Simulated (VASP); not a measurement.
# LiPb (R-3m) in VASP: notebook

The runs below take LiPb through single point, with PBEsol.

All numbers are computed with VASP 6.6.1; they aren't measurements. Logs are shortened: lines on timing, memory, paths and dates and some standing lists are left out, and cuts for length are marked.

### 1 The cell of the first run

Symmetry: R-3m, No. 166, trigonal system. The conventional cell has a = 4.987 Å, b = 4.987 Å, c = 6.652 Å, α = 90.00°, β = 90.00°, γ = 120.00°. Li (site symmetry -3m) is surrounded by 8 Pb at 3.09 to 3.33 Å. Pb (site symmetry -3m) is surrounded by 8 Li at 3.09 to 3.33 Å.

### 2 Single point, PBEsol (strain +0.0750 x Voigt [0, 0, 1, 0, 0, 0], atoms carried along)

File INCAR:

```
SYSTEM = LiPb
  ALGO = Fast
  EDIFF = 1E-7
  ENCUT = 520
  GGA = PS
  ISIF = 2
  ISMEAR = 0
  LASPH = .True.
  LCHARG = .False.
  LREAL = .False.
  LWAVE = .False.
  NBANDS = 16
  NELM = 80
  PREC = Accurate
  SIGMA = 0.15
```

File KPOINTS:

```
k-points
0
Gamma
  12 12 12
  0 0 0
```

File POSCAR:

```
LiPb
1.0
    2.4935002839      1.4396230601      2.2173702500
   -2.4935002839      1.4396230601      2.2173702500
    0.0000000000     -2.8792461203      2.2173702500
Li Pb
1 1
Direct
    0.5000000000      0.5000000000      0.5000000000
    0.0000000000      0.0000000000      0.0000000000
```

Potentials or basis: VASP PAW PBE potentials, release 64 (Li_sv, Pb_d).

Launch:

```
$ cat potpaw_PBE.64/Li_sv/POTCAR potpaw_PBE.64/Pb_d/POTCAR > POTCAR
$ mpirun -np 1 vasp_std > vasp.out
```

OUTCAR:

```text
SYSTEM = LiPb
   EDIFF = 1E-7
   ENCUT = 520
   GGA = PS
   ISIF = 2
   ISMEAR = 0
   LASPH = .True.
   LREAL = .False.
   NELM = 80
   PREC = Accurate

 ion  position               nearest neighbor table
   1  0.500  0.500  0.500-   2 3.09   2 3.09   2 3.09   2 3.09   2 3.09   2 3.09   2 3.33   2 3.33

   2  0.000  0.000  0.000-   1 3.09   1 3.09   1 3.09   1 3.09   1 3.09   1 3.09   1 3.33   1 3.33

  LATTYP: Found a trigonal (rhomboedric) cell.
 ALAT       =     3.6341146166
 COS(alpha) =     0.0584321982

  Lattice vectors:

 A1 = (   2.4935002839,   1.4396230601,   2.2173702500)
 A2 = (  -2.4935002839,   1.4396230601,   2.2173702500)
 A3 = (   0.0000000000,  -2.8792461203,   2.2173702500)

Analysis of symmetry for initial positions (statically):
=====================================================================
 Subroutine PRICEL returns:
 Original cell was already a primitive cell.

 Routine SETGRP: Setting up the symmetry group for a
 trigonal (rhombohedral) supercell.

 Subroutine GETGRP returns: Found 12 space group operations
 (whereof 12 operations were pure point group operations)
 out of a pool of 12 trial point group operations.

The static configuration has the point symmetry D_3d.

Analysis of symmetry for dynamics (positions and initial velocities):
=====================================================================
 Subroutine PRICEL returns:
 Original cell was already a primitive cell.

 Routine SETGRP: Setting up the symmetry group for a
 trigonal (rhombohedral) supercell.

 Subroutine GETGRP returns: Found 12 space group operations
 (whereof 12 operations were pure point group operations)
 out of a pool of 12 trial point group operations.

The dynamic configuration has the point symmetry D_3d.

 Subroutine INISYM returns: Found 12 space group operations
 (whereof 12 operations are pure point group operations),
 and found     1 'primitive' translations

----------------------------------------------------------------------------------------

                                     Primitive cell

  volume of cell :      47.7582

  direct lattice vectors                    reciprocal lattice vectors
     2.493500284  1.439623060  2.217370250     0.200521333  0.115771045  0.150328225
    -2.493500284  1.439623060  2.217370250    -0.200521333  0.115771045  0.150328225
     0.000000000 -2.879246120  2.217370250     0.000000000 -0.231542091  0.150328225

  length of vectors
     3.634114617  3.634114617  3.634114617     0.276062158  0.276062158  0.276062158

[... 83 lines left out ...]
   NSW    =      0    number of steps for IOM
   IBRION =     -1    ionic relax: 0-MD 1-quasi-New 2-CG
   NFREE  =      0    steps in history (QN), initial steepest desc. (CG)
   ISIF   =      2    stress and relaxation
   ISYM   =      2    0-nonsym 1-usesym 2-fastsym
   POTIM  = 0.5000    time-step for ionic-motion
   TEBEG  =    0.0;   TEEND  =   0.0 temperature during run
   PSTRESS=    0.0 pullay stress
   NELECT =      17.0000    total number of electrons
   NUPDOWN=      -1.0000    fix difference up-down
   EMIN   =  10.00;   EMAX   =-10.00  energy-range for DOS
   EFERMI =   0.00;   METHOD = LEGACY
   ISMEAR =     0;   SIGMA  =   0.15  broadening in eV -4-tet -1-fermi 0-gaus
   EFERMI_NEDOS =   21; number of points for ismear=-14 and -15
   IALGO  =     68    algorithm
   IMIX   =      4    mixing-type and parameters
     AMIX     =   0.40;   BMIX     =  1.00
     AMIX_MAG =   1.60;   BMIX_MAG =  1.00
  volume/ion in A,a.u.               =      23.88       161.14
  Fermi-wavevector in a.u.,A,eV,Ry     =   1.160224  2.192506 18.315076  1.346120
  Thomas-Fermi vector in A             =   2.296809
   LORBIT       =      0    0 simple, 1 ext, 2 COOP (PROOUT), +10 PAW based schemes
   GGA     = PS    functional components
   LHFCALC =     F    Hartree Fock is set to
   AEXX    =    0.0000 exact exchange contribution
   IVDW    =     0    specifies the selected vdW correction
   LEPSILON=     F    determine dielectric tensor
   LRPA    =     F    only Hartree local field effects (RPA)
 non-spin polarized calculation
 RMM-DIIS sequential band-by-band and
 Gauss-broadening in eV      SIGMA  =   0.15
  energy-cutoff  :      520.00
  volume of cell :       47.76
 maximum number of plane-waves:      1317
   NGX = 13   NGY = 13   NGZ = 13

 number of electron      16.9999987 magnetization

 Free energy of the ion-electron system (eV)
  ---------------------------------------------------
  ext. energy  EPLUGINS =         0.00000000
  ---------------------------------------------------
  free energy    TOTEN  =        -6.49058595 eV

  energy without entropy =       -6.47991388  energy(sigma->0) =       -6.48524991

 E-fermi :   4.7380     XC(G=0):  -9.2535

 val. band max:        4.7316734147   @ k =   0.5000   0.2500   0.0000
 cond. band min:       4.7622677727   @ k =   0.1667  -0.0000   0.0000
 fundamental gap:      0.0305943579
 Fermi energy:         4.7379602741

 k-point     1 :       0.0000    0.0000    0.0000
  band No.  band energies     occupation
      1     -41.2725      2.00000
      2     -11.9898      2.00000
      3     -11.9898      2.00000
      4     -11.8049      2.00000
      5     -11.8049      2.00000
      6     -11.7978      2.00000
[... 433 lines left out ...]
      3     -11.8758      2.00000
      4     -11.8550      2.00000
      5     -11.8167      2.00000
      6     -11.8034      2.00000
[... 8 lines left out ...]
     15      15.4987      0.00000
     16      15.8088      0.00000

 [... further k-points ...]

------------------------ aborting loop because EDIFF is reached ----------------------------------------

  FORCE on cell =-STRESS in cart. coord.  units (eV):
  Direction    XX          YY          ZZ          XY          YZ          ZX
  --------------------------------------------------------------------------------------
  -------------------------------------------------------------------------------------
  Total       -0.6315846     -0.6315846     -1.2333463      0.0000000      0.0000000      0.0000000
  in kB      -21.1882174    -21.1882174    -41.3759449      0.0000000      0.0000000      0.0000000
  external PRESSURE =     -27.9174599 kB  Pullay stress =       0.0000000 kB

 VOLUME and BASIS-vectors are now :
 -----------------------------------------------------------------------------
  energy-cutoff  :      520.00
  volume of cell :       47.76
      direct lattice vectors                 reciprocal lattice vectors
     2.493500284  1.439623060  2.217370250     0.200521333  0.115771045  0.150328225
    -2.493500284  1.439623060  2.217370250    -0.200521333  0.115771045  0.150328225
     0.000000000 -2.879246120  2.217370250     0.000000000 -0.231542091  0.150328225

 POSITION                                       TOTAL-FORCE (eV/Angst)
 -----------------------------------------------------------------------------------
      0.00000     -0.00000      3.32606         0.000000      0.000000     -0.000000
      0.00000      0.00000      0.00000         0.000000      0.000000      0.000000
 -----------------------------------------------------------------------------------
    total drift:                               -0.000000     -0.000000      0.000000

  FREE ENERGIE OF THE ION-ELECTRON SYSTEM (eV)
  ---------------------------------------------------
  free  energy   TOTEN  =        -6.4905859517 eV

  energy  without entropy=       -6.4799138750  energy(sigma->0) =       -6.48524991
```

stdout:

```text
POSCAR found type information on POSCAR LiPb
 POSCAR found :  2 types and       2 ions
 scaLAPACK will be used
 -----------------------------------------------------------------------------
|                                                                             |
|                                                                             |
|     You enforced a specific xc type in the INCAR file but a different       |
|     I HOPE YOU KNOW WHAT YOU ARE DOING!                                     |
|                                                                             |
 -----------------------------------------------------------------------------

 LDA part: xc-table for (Slater+PW92), standard interpolation
 POSCAR, INCAR and KPOINTS ok, starting setup
 FFT: planning ... GRIDC
 FFT: planning ... GRID_SOFT
 FFT: planning ... GRID
 WAVECAR not read
 entering main loop
WARNING in EDDRMM: call to ZHEGV failed, returncode =   6  3      5
WARNING in EDDRMM: call to ZHEGV failed, returncode =   6  3      9
WARNING in EDDRMM: call to ZHEGV failed, returncode =   8  4     10
WARNING in EDDRMM: call to ZHEGV failed, returncode =   8  4     10
WARNING in EDDRMM: call to ZHEGV failed, returncode =   6  3     10
WARNING in EDDRMM: call to ZHEGV failed, returncode =   8  4     16
WARNING in EDDRMM: call to ZHEGV failed, returncode =   8  4      8
 num prob WARNING in EDDRMM: call to ZHEGV failed, returncode =   6  3      6
 num prob RMM:  18    -0.649058585772E+01   -0.17883E-06   -0.14861E-06  9518   0.711E-03    0.959E-04
```

It took 1.9 min on 1 thread of AMD EPYC 9R45 (Zen 5), shared host; peak memory 0.23 GiB.

Results:

* Free energy: -6.4906 eV
* Band gap on the k mesh: none (metal or under the smearing width)

Levels at points of the mesh, in eV from the Fermi level:
| k point | band 5 | band 6 | band 7 | band 8 | band 9 | band 10 | band 11 | band 12 | band 13 | band 14 |
| --- | --- | --- | --- | --- | --- | --- | --- | --- | --- | --- |
| (0.00, 0.00, 0.00) | -16.54 | -16.54 | -10.12 | 2.04 | 2.04 | 2.61 | 4.85 | 6.30 | 6.30 | 11.10 |
| (0.50, 0.00, 0.00) | -16.55 | -16.53 | -8.78 | -3.65 | 4.06 | 4.39 | 5.40 | 6.81 | 7.43 | 8.25 |
| (0.50, 0.50, 0.00) | -16.59 | -16.44 | -7.33 | -2.68 | -2.29 | 2.26 | 5.52 | 8.02 | 8.89 | 9.18 |
| (0.50, 0.50, 0.50) | -16.44 | -16.44 | -6.04 | -0.93 | -0.27 | -0.27 | 2.23 | 2.77 | 2.77 | 6.08 |

Caveat: the cutoff is under 1.25 times the usual one of these potentials, so pressure, stress and relaxed cells hold a basis-set (Pulay) error; the PAW data sets were made with another functional, which shifts forces and pressure a little.

(Part 1 of 2 ends here.)
